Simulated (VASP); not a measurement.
## YAlCu with PBEsol + D3(BJ): from relaxation to properties

Aim: relax YAlCu with PBEsol + D3(BJ), compute its properties on that cell and hold them against experiment. The steps: full relaxation (PBEsol + D3(BJ)), second relaxation, single point with fields (PBEsol + D3(BJ)), bands along the symmetry lines (PBEsol + D3(BJ)), density of states (PBEsol + D3(BJ)), electric field gradients (PBEsol + D3(BJ)) and zone-centre phonons (PBEsol + D3(BJ)). The start is a computed cell from the Materials Project.

Main program and level: VASP 6.6.1; PBEsol with D3(BJ); plane waves and PAW (Y_sv, Al, Cu).

The experiments to compare with:

“Influence of Anomalous Changes in the Crystal Structure on the Transport Properties of YbNi1−xCuxAl Series of Alloys” (2022, pmc:8911309) reports for YCuAl, hexagonal ZrNiAl type, by powder XRD, Rietveld (arc-melted nonmagnetic reference, 300 K): lattice constant a 7.0461 ± 0.0005 Å; lattice constant c 4.0382 ± 0.0003 Å.

## (1) Starting point

Before any relaxation, the start is as follows. The structure is hexagonal, space group P-62m (No. 189). The conventional cell has a = 7.020 Å, b = 7.020 Å, c = 4.004 Å, α = 90.00°, β = 90.00°, γ = 120.00°. Nearest to Y lie 5 Cu at 2.91 Å and 6 Al at 3.19 to 3.22 Å. Nearest to Al lie 4 Cu at 2.58 to 2.76 Å and 2 Al at 2.83 Å and 6 Y at 3.19 to 3.22 Å. Cu has 3 Al at 2.76 Å and 6 Y at 2.91 Å nearest. Nearest to Cu lie 6 Al at 2.58 Å and 3 Y at 2.91 Å. Farther neighbours are not listed.

## (2) Full relaxation (PBEsol + D3(BJ))

Properties are meant for the cell that this level of theory prefers, so cell and atoms are relaxed first (ISIF = 3) until forces and stress are small; EDIFFG sets the threshold. PBEsol restores the gradient expansion of exchange and is tuned for the cells of solids. A dispersion term adds the long-range attraction that semilocal functionals lack. D3 with Becke-Johnson damping keeps a finite attraction at short range.

File INCAR:

```
SYSTEM = YAlCu
PREC = Accurate
ENCUT = 400
EDIFF = 1E-06
NELM = 100
ISMEAR = 1
SIGMA = 0.2
LREAL = .FALSE.
ALGO = Normal
GGA = PS
IVDW = 12
NBANDS = 46
LASPH = .TRUE.
LORBIT = 11
LWAVE = .FALSE.
LCHARG = .FALSE.
KPAR = 8
IBRION = 2
NSW = 60
ISIF = 3
EDIFFG = -0.01
```

File POSCAR:

```
YAlCu
1.0
    7.0197333634      0.0000000000      0.0000000000
   -3.5098666817      6.0792674205      0.0000000000
    0.0000000000      0.0000000000      4.0044813600
Y Al Cu
3 3 3
Direct
    0.0000000000      0.4141856600      0.5000000000
    0.5858143400      0.5858143400      0.5000000000
    0.4141856600      0.0000000000      0.5000000000
    0.0000000000      0.7673693100      0.0000000000
    0.2326306900      0.2326306900      0.0000000000
    0.7673693100      0.0000000000      0.0000000000
    0.3333333300      0.6666666700      0.0000000000
    0.6666666700      0.3333333300      0.0000000000
    0.0000000000      0.0000000000      0.5000000000
```

File KPOINTS:

```
Automatic mesh
0
Gamma
5 5 7
0 0 0
```

The projector-augmented-wave data sets are Y_sv, Al and Cu (PBE family, release 64).

On the command line:

```console
$ mpirun -np 8 vasp_std
```

What it wrote:

```text
[banner, memory and clock lines left out]
running    8 mpi-ranks, on    1 nodes
 distrk:  each k-point on    1 cores,    8 groups
 distr:  one band on    1 cores,    1 groups

 POSCAR found type information on POSCAR Y AlCu
 POSCAR found :  3 types and       9 ions
|                                                                             |
|           W    W    AA    RRRRR   N    N  II  N    N   GGGG   !!!           |
|           W    W   A  A   R    R  NN   N  II  NN   N  G    G  !!!           |
|           W    W  A    A  R    R  N N  N  II  N N  N  G       !!!           |
|           W WW W  AAAAAA  RRRRR   N  N N  II  N  N N  G  GGG   !            |
|           WW  WW  A    A  R   R   N   NN  II  N   NN  G    G                |
|           W    W  A    A  R    R  N    N  II  N    N   GGGG   !!!           |
|                                                                             |
|     For optimal performance we recommend to set                             |
|       NCORE = 2 up to number-of-cores-per-socket                            |
|     NCORE specifies how many cores store one orbital (NPAR=cpu/NCORE).      |
|     This setting can greatly improve the performance of VASP for DFT.       |
|     The default, NCORE=1 might be grossly inefficient on modern             |
|     multi-core architectures or massively parallel machines. Do your        |
|     Unfortunately you need to use the default for GW and RPA                |
|     calculations (for HF NCORE is supported but not extensively tested      |
|     yet).                                                                   |
|                                                                             |

|                                                                             |
|               ----> ADVICE to this user running VASP <----                  |
|                                                                             |
|     You enforced a specific xc type in the INCAR file but a different       |
|     [... a line on the potential file left out ...]
|     I HOPE YOU KNOW WHAT YOU ARE DOING!                                     |
|                                                                             |

 LDA part: xc-table for (Slater+PW92), standard interpolation
 POSCAR, INCAR and KPOINTS ok, starting setup
 FFT: planning ... GRIDC
 FFT: planning ... GRID_SOFT
 FFT: planning ... GRID
 WAVECAR not read
 entering main loop
       N       E                     dE             d eps       ncg     rms          rms(c)
DAV:   1     0.623487364170E+03    0.62349E+03   -0.27021E+04  1840   0.151E+03
DAV:   2     0.140890837708E+02   -0.60940E+03   -0.59561E+03  1852   0.426E+02
DAV:   3    -0.496473301214E+02   -0.63736E+02   -0.60476E+02  2706   0.143E+02
DAV:   4    -0.567656596416E+02   -0.71183E+01   -0.70206E+01  3488   0.416E+01
DAV:   5    -0.571172505644E+02   -0.35159E+00   -0.35117E+00  3152   0.870E+00    0.645E+01
DAV:   6    -0.637885257272E+02   -0.66713E+01   -0.22122E+02  2370   0.231E+02    0.361E+01
DAV:   7    -0.498162390362E+02    0.13972E+02   -0.84532E+01  2594   0.981E+01    0.224E+01
DAV:   8    -0.516157122323E+02   -0.17995E+01   -0.12385E+01  3176   0.500E+01    0.170E+01
DAV:   9    -0.501392916404E+02    0.14764E+01   -0.53137E+00  3072   0.393E+01    0.918E+00
DAV:  10    -0.499480244655E+02    0.19127E+00   -0.82052E-01  2824   0.114E+01    0.503E+00
DAV:  11    -0.498516937769E+02    0.96331E-01   -0.26947E-01  2778   0.763E+00    0.313E+00
DAV:  12    -0.498318917357E+02    0.19802E-01   -0.98684E-02  3072   0.329E+00    0.716E-01
DAV:  13    -0.498232339176E+02    0.86578E-02   -0.34718E-02  2912   0.268E+00    0.249E-01
DAV:  14    -0.498237363884E+02   -0.50247E-03   -0.74713E-03  3138   0.366E-01    0.125E-01
DAV:  15    -0.498237531727E+02   -0.16784E-04   -0.56043E-04  3104   0.326E-01    0.817E-02
DAV:  16    -0.498237134761E+02    0.39697E-04   -0.12988E-04  2784   0.171E-01    0.461E-02
DAV:  17    -0.498236972219E+02    0.16254E-04   -0.59728E-05  2664   0.959E-02    0.238E-02
DAV:  18    -0.498236952070E+02    0.20149E-05   -0.23070E-05  2938   0.702E-02    0.442E-03
DAV:  19    -0.498236950370E+02    0.16999E-06   -0.35898E-06  1800   0.266E-02
   1 F= -.53479817E+02 E0= -.53476171E+02  d E =-.534798E+02
 curvature:   0.00 expect dE= 0.000E+00 dE for cont linesearch  0.000E+00
 trial: gam= 0.00000 g(F)=  0.414E-02 g(S)=  0.588E+00 ort = 0.000E+00 (trialstep = 0.100E+01)
 search vector abs. value=  0.592E+00
 bond charge predicted
       N       E                     dE             d eps       ncg     rms          rms(c)
DAV:   1    -0.626171549523E+02   -0.12793E+02   -0.16477E+02  2290   0.154E+02    0.449E+01
DAV:   2    -0.786896492047E+02   -0.16072E+02   -0.39279E+02  2262   0.333E+02    0.297E+01
DAV:   3    -0.518493808281E+02    0.26840E+02   -0.10072E+02  2384   0.989E+01    0.139E+01
DAV:   4    -0.502638538532E+02    0.15855E+01   -0.61397E+00  3170   0.248E+01    0.591E+00
DAV:   5    -0.500888767350E+02    0.17498E+00   -0.11971E+01  3202   0.477E+01    0.911E+00
DAV:   6    -0.497071275004E+02    0.38175E+00   -0.93250E+00  2952   0.468E+01    0.554E+00
DAV:   7    -0.496384388832E+02    0.68689E-01   -0.59549E-01  2898   0.865E+00    0.293E+00
DAV:   8    -0.496429478573E+02   -0.45090E-02   -0.78706E-02  2988   0.614E+00    0.280E+00
DAV:   9    -0.496175129119E+02    0.25435E-01   -0.76945E-02  3170   0.310E+00    0.215E+00
DAV:  10    -0.495835386518E+02    0.33974E-01   -0.24226E-01  2830   0.758E+00    0.152E+00
DAV:  11    -0.495864318738E+02   -0.28932E-02   -0.43737E-02  3202   0.129E+00    0.163E+00
DAV:  12    -0.495867677386E+02   -0.33586E-03   -0.62405E-04  3080   0.193E-01    0.163E+00
DAV:  13    -0.495860035780E+02    0.76416E-03   -0.36880E-04  2700   0.225E-01    0.132E+00
DAV:  14    -0.495850562949E+02    0.94728E-03   -0.12800E-02  3114   0.136E+00    0.205E-01
DAV:  15    -0.495850182392E+02    0.38056E-04   -0.20938E-03  3018   0.289E-01    0.176E-01
DAV:  16    -0.495847111753E+02    0.30706E-03   -0.75703E-04  3178   0.330E-01    0.243E-01
DAV:  17    -0.495846761303E+02    0.35045E-04   -0.14655E-04  2824   0.133E-01    0.105E-01
DAV:  18    -0.495846097053E+02    0.66425E-04   -0.12252E-04  2760   0.170E-01    0.376E-02
DAV:  19    -0.495845968643E+02    0.12841E-04   -0.67008E-05  2658   0.978E-02    0.325E-02
DAV:  20    -0.495845974059E+02   -0.54165E-06   -0.88625E-06  2282   0.138E-02
   2 F= -.53628944E+02 E0= -.53625612E+02  d E =-.149127E+00
[... from here on, the cycles between the ionic steps are left out ...]
   3 F= -.53683914E+02 E0= -.53680519E+02  d E =-.204098E+00
   4 F= -.53683848E+02 E0= -.53680456E+02  d E =-.204031E+00
   5 F= -.53691685E+02 E0= -.53688223E+02  d E =-.783689E-02
   6 F= -.53695589E+02 E0= -.53692446E+02  d E =-.117415E-01
   7 F= -.53695600E+02 E0= -.53692482E+02  d E =-.117524E-01
   8 F= -.53696347E+02 E0= -.53693549E+02  d E =-.746963E-03
   9 F= -.53696336E+02 E0= -.53693511E+02  d E =-.735483E-03
  10 F= -.53697050E+02 E0= -.53694558E+02  d E =-.714655E-03
  11 F= -.53698924E+02 E0= -.53697196E+02  d E =-.258817E-02
  12 F= -.53703774E+02 E0= -.53704172E+02  d E =-.743818E-02
  13 F= -.53713728E+02 E0= -.53721755E+02  d E =-.173921E-01
  14 F= -.53712751E+02 E0= -.53718897E+02  d E =-.164153E-01
  15 F= -.53714485E+02 E0= -.53722122E+02  d E =-.181493E-01
  16 F= -.53714501E+02 E0= -.53722255E+02  d E =-.181649E-01
  17 F= -.53714767E+02 E0= -.53722644E+02  d E =-.266411E-03
  18 F= -.53714932E+02 E0= -.53722933E+02  d E =-.430869E-03
  19 F= -.53715294E+02 E0= -.53723292E+02  d E =-.362194E-03
  20 F= -.53716284E+02 E0= -.53724273E+02  d E =-.135281E-02
  21 F= -.53717834E+02 E0= -.53725803E+02  d E =-.290267E-02
  22 F= -.53719253E+02 E0= -.53727157E+02  d E =-.432103E-02
  23 F= -.53719929E+02 E0= -.53727840E+02  d E =-.675912E-03
  24 F= -.53720824E+02 E0= -.53728747E+02  d E =-.157182E-02
  25 F= -.53720880E+02 E0= -.53728805E+02  d E =-.162717E-02
  26 F= -.53720844E+02 E0= -.53728769E+02  d E =-.159150E-02
  27 F= -.53720889E+02 E0= -.53728812E+02  d E =-.163611E-02
  28 F= -.53720891E+02 E0= -.53728815E+02  d E =-.163868E-02
  29 F= -.53720890E+02 E0= -.53728814E+02  d E =-.163730E-02
  30 F= -.53720975E+02 E0= -.53728907E+02  d E =-.846367E-04
  31 F= -.53721030E+02 E0= -.53728983E+02  d E =-.140359E-03
  32 F= -.53721042E+02 E0= -.53728992E+02  d E =-.152592E-03
  33 F= -.53721099E+02 E0= -.53729056E+02  d E =-.569557E-04
  34 F= -.53721133E+02 E0= -.53729101E+02  d E =-.904129E-04
  35 F= -.53721131E+02 E0= -.53729101E+02  d E =-.884988E-04
  36 F= -.53721165E+02 E0= -.53729132E+02  d E =-.343560E-04
 trial-energy change:   -0.000034  1 .order   -0.000040   -0.000046   -0.000033
 step:   1.7180(harm=  1.7180)  dis= 0.00177  next Energy=   -53.721211 (dE=-0.797E-04)
 bond charge predicted
       N       E                     dE             d eps       ncg     rms          rms(c)
DAV:   1    -0.498080485263E+02    0.12178E-02   -0.60425E-03  2384   0.726E-01    0.111E-01
DAV:   2    -0.498080868610E+02   -0.38335E-04   -0.21955E-03  2532   0.746E-01    0.828E-02
DAV:   3    -0.498079636239E+02    0.12324E-03   -0.67757E-04  2682   0.453E-01    0.285E-02
DAV:   4    -0.498079604203E+02    0.32036E-05   -0.74740E-05  3320   0.158E-01    0.233E-02
DAV:   5    -0.498079578600E+02    0.25604E-05   -0.23375E-05  3048   0.116E-01    0.172E-02
DAV:   6    -0.498079580455E+02   -0.18549E-06   -0.22447E-06  1386   0.491E-02
  37 F= -.53721190E+02 E0= -.53729151E+02  d E =-.586803E-04
 curvature:  -0.87 expect dE=-0.101E-05 dE for cont linesearch -0.759E-07
 trial: gam=-0.02480 g(F)=  0.452E-06 g(S)=  0.704E-06 ort = 0.286E-05 (trialstep = 0.744E+00)
 search vector abs. value=  0.107E-05
 reached required accuracy - stopping structural energy minimisation
```

It took 7.3 min on 8 MPI ranks of Intel Xeon 6975P-C (Granite Rapids), shared host; peak memory 2.8 GiB; 49 min of CPU time.

The logs omit lines about the potential files and the build; timing stands in the text.

Parts of OUTCAR (step 2):

```text
ion  position               nearest neighbor table
   1  0.000  0.414  0.500-   9 2.91   8 2.91   8 2.91   7 2.91   7 2.91   4 3.19   4 3.19   5 3.22
                             5 3.22   6 3.22   6 3.22   2 3.66   2 3.66   3 3.66   3 3.66
   2  0.586  0.586  0.500-   9 2.91   7 2.91   7 2.91   8 2.91   8 2.91   5 3.19   5 3.19   4 3.22
                             4 3.22   6 3.22   6 3.22   1 3.66   1 3.66   3 3.66   3 3.66
   3  0.414  0.000  0.500-   9 2.91   7 2.91   7 2.91   8 2.91   8 2.91   6 3.19   6 3.19   4 3.22
                             4 3.22   5 3.22   5 3.22   2 3.66   1 3.66   2 3.66   1 3.66
   4  0.000  0.767  0.000-   9 2.58   9 2.58   7 2.76   8 2.76   6 2.83   5 2.83   1 3.19   1 3.19
                             2 3.22   2 3.22   3 3.22   3 3.22
   5  0.233  0.233  0.000-   9 2.58   9 2.58   8 2.76   7 2.76   6 2.83   4 2.83   2 3.19   2 3.19
                             1 3.22   1 3.22   3 3.22   3 3.22
   6  0.767  0.000  0.000-   9 2.58   9 2.58   8 2.76   7 2.76   4 2.83   5 2.83   3 3.19   3 3.19
                             1 3.22   2 3.22   1 3.22   2 3.22
   7  0.333  0.667  0.000-   4 2.76   6 2.76   5 2.76   3 2.91   3 2.91   1 2.91   1 2.91   2 2.91
                             2 2.91
   8  0.667  0.333  0.000-   6 2.76   4 2.76   5 2.76   1 2.91   1 2.91   3 2.91   3 2.91   2 2.91
                             2 2.91
   9  0.000  0.000  0.500-   6 2.58   6 2.58   4 2.58   4 2.58   5 2.58   5 2.58   3 2.91   2 2.91
                             1 2.91

  LATTYP: Found a hexagonal cell.
 ALAT       =     7.0197333634
 C/A-ratio  =     0.5704606076

 Subroutine GETGRP returns: Found 12 space group operations
 (whereof 12 operations were pure point group operations)

The static configuration has the point symmetry D_3h.

 Found     20 irreducible k-points:

   k-points           NKPTS =     20   k-points in BZ     NKDIM =     20   number of bands    NBANDS=     46

   dimension x,y,z NGX =    48 NGY =   48 NGZ =   28
   dimension x,y,z NGXF=    96 NGYF=   96 NGZF=   56

   ENCUT  =  400.0 eV  29.40 Ry    5.42 a.u.  11.45 11.45  6.53*2*pi/ulx,y,z

   NELECT =      75.0000    total number of electrons

 k-points in reciprocal lattice and weights: Automatic mesh
   0.00000000  0.00000000  0.00000000       0.006
   0.20000000  0.00000000  0.00000000       0.034
   0.40000000  0.00000000  0.00000000       0.034
   0.20000000  0.20000000  0.00000000       0.034
   0.40000000  0.20000000  0.00000000       0.034
   0.00000000  0.00000000  0.14285714       0.011
   0.20000000  0.00000000  0.14285714       0.069
   0.40000000  0.00000000  0.14285714       0.069
   0.20000000  0.20000000  0.14285714       0.069
[...]
0.20000000  0.20000000  0.42857143       0.069
   0.40000000  0.20000000  0.42857143       0.069

 Edisp (eV)   -3.91190

 average (electrostatic) potential at core
       1 -33.8366       2 -33.8366       3 -33.8366       4 -73.4874       5 -73.4874
       6 -73.4874       7 -65.5988       8 -65.5988       9 -65.7712

 E-fermi :   5.9955

 k-point     1 :       0.0000    0.0000    0.0000
  band No.  band energies     occupation
    ...
     30       3.0286      2.00000
     31       3.0850      2.00000
     32       3.0850      2.00000
     33       3.1802      2.00000
     34       3.1802      2.00000
     35       6.4172     -0.01107
     36       6.5769     -0.00031
     37       6.5769     -0.00031
     38       6.8320     -0.00000
     39       6.9526     -0.00000
    ...

 k-point     2 :       0.2000    0.0000    0.0000
  band No.  band energies     occupation
    ...
     31       2.7637      2.00000
     32       3.1492      2.00000
     33       3.8434      2.00000
     34       4.1975      2.00000
     35       5.8204      2.01380
     36       6.3529     -0.02985
     37       6.4865     -0.00282
     38       6.6129     -0.00011
     39       6.8457     -0.00000
     40       7.1281     -0.00000
    ...

 k-point     3 :       0.4000    0.0000    0.0000
  band No.  band energies     occupation
    ...
     32       3.4992      2.00000
     33       4.6524      2.00000
     34       4.9807      2.00000
     35       5.3838      2.00013
     36       5.8113      2.02963
     37       6.3129     -0.04731
     38       6.4624     -0.00470
     39       6.6140     -0.00011
     40       6.8939     -0.00000
     41       6.9620     -0.00000
    ...

 Edisp (eV)   -3.91323

  Total       0.00789     0.00789    -0.00263     0.00000    -0.00000    -0.00000
  in kB       0.07899     0.07899    -0.02630     0.00000    -0.00000    -0.00000
  external pressure =        0.04 kB  Pullay stress =        0.00 kB

  energy-cutoff  :      400.00
  volume of cell :      159.96
      direct lattice vectors                 reciprocal lattice vectors
     7.018153246  0.000000000 -0.000000000     0.142487627  0.082265270  0.000000000
    -3.509076623  6.077898999  0.000000000    -0.000000000  0.164530539  0.000000000
     0.000000000 -0.000000000  3.749984339     0.000000000 -0.000000000  0.266667780

 POSITION                                       TOTAL-FORCE (eV/Angst)
 -----------------------------------------------------------------------------------
     -1.45916      2.52734      1.87499         0.000879     -0.001522     -0.000000
      2.04991      3.55055      1.87499         0.000879      0.001522      0.000000
      2.91833      0.00000      1.87499        -0.001758     -0.000000      0.000000
     -2.66858      4.62212      0.00000        -0.000094      0.000164      0.000000
      0.84050      1.45578      0.00000        -0.000094     -0.000164     -0.000000
      5.33716      0.00000     -0.00000         0.000189     -0.000000     -0.000000
     -0.00000      4.05193      0.00000        -0.000000     -0.000000      0.000000
      3.50908      2.02597      0.00000         0.000000     -0.000000     -0.000000
      0.00000     -0.00000      1.87499         0.000000     -0.000000      0.000000
 -----------------------------------------------------------------------------------
    total drift:                               -0.000002     -0.000003     -0.000000

  FREE ENERGIE OF THE ION-ELECTRON SYSTEM (eV)
  ---------------------------------------------------
  free  energy   TOTEN  =       -53.7211896719 eV

  energy  without entropy=      -53.7450732504  energy(sigma->0) =      -53.72915086

 reached required accuracy - stopping structural energy minimisation

 total charge
# of ion       s       p       d       f       tot
--------------------------------------------------
    1        2.234   6.425   1.075   0.038   9.771
    2        2.234   6.425   1.075   0.038   9.771
    3        2.234   6.425   1.075   0.038   9.771
    4        0.417   0.394   0.000   0.000   0.811
    5        0.417   0.394   0.000   0.000   0.811
    6        0.417   0.394   0.000   0.000   0.811
    7        0.563   0.409   9.094   0.000  10.066
    8        0.563   0.409   9.094   0.000  10.066
    9        0.541   0.496   9.104   0.000  10.141
--------------------------------------------------
tot          9.617  21.774  30.516   0.113  62.021

[... 3 further parts left out ...]
```

This run has no spin polarisation. Its electron count is odd, so without a moment it is a metal by construction. The PAW data sets were made with PBE, which is usual practice but a small mismatch for other functionals. Dispersion corrections of this kind ignore metallic screening and tend to overbind metals. The run keeps the 12 symmetry operations of its start, so it cannot find a distortion of lower symmetry.

[end of part 1 of 5]

[Lines on the potential files, build, host, timing and source positions are cut from VASP's logs without a mark.]

[Logs are printed without paths, hosts, clocks, repeated set-up lines and the standing remarks that a program may print on its own settings, such as how far it seeks lower states.]

[Hosts, paths, dates, database ids (printed as entryN), source tags and the programs' standing remarks are cut or masked in the printed files.]

[A measured line is paired with the nearest computed mode of its activity, which favours agreement.]

[In band tables of VASP the shares of atoms and orbitals are scaled to a sum of 1 inside the atoms' spheres.]
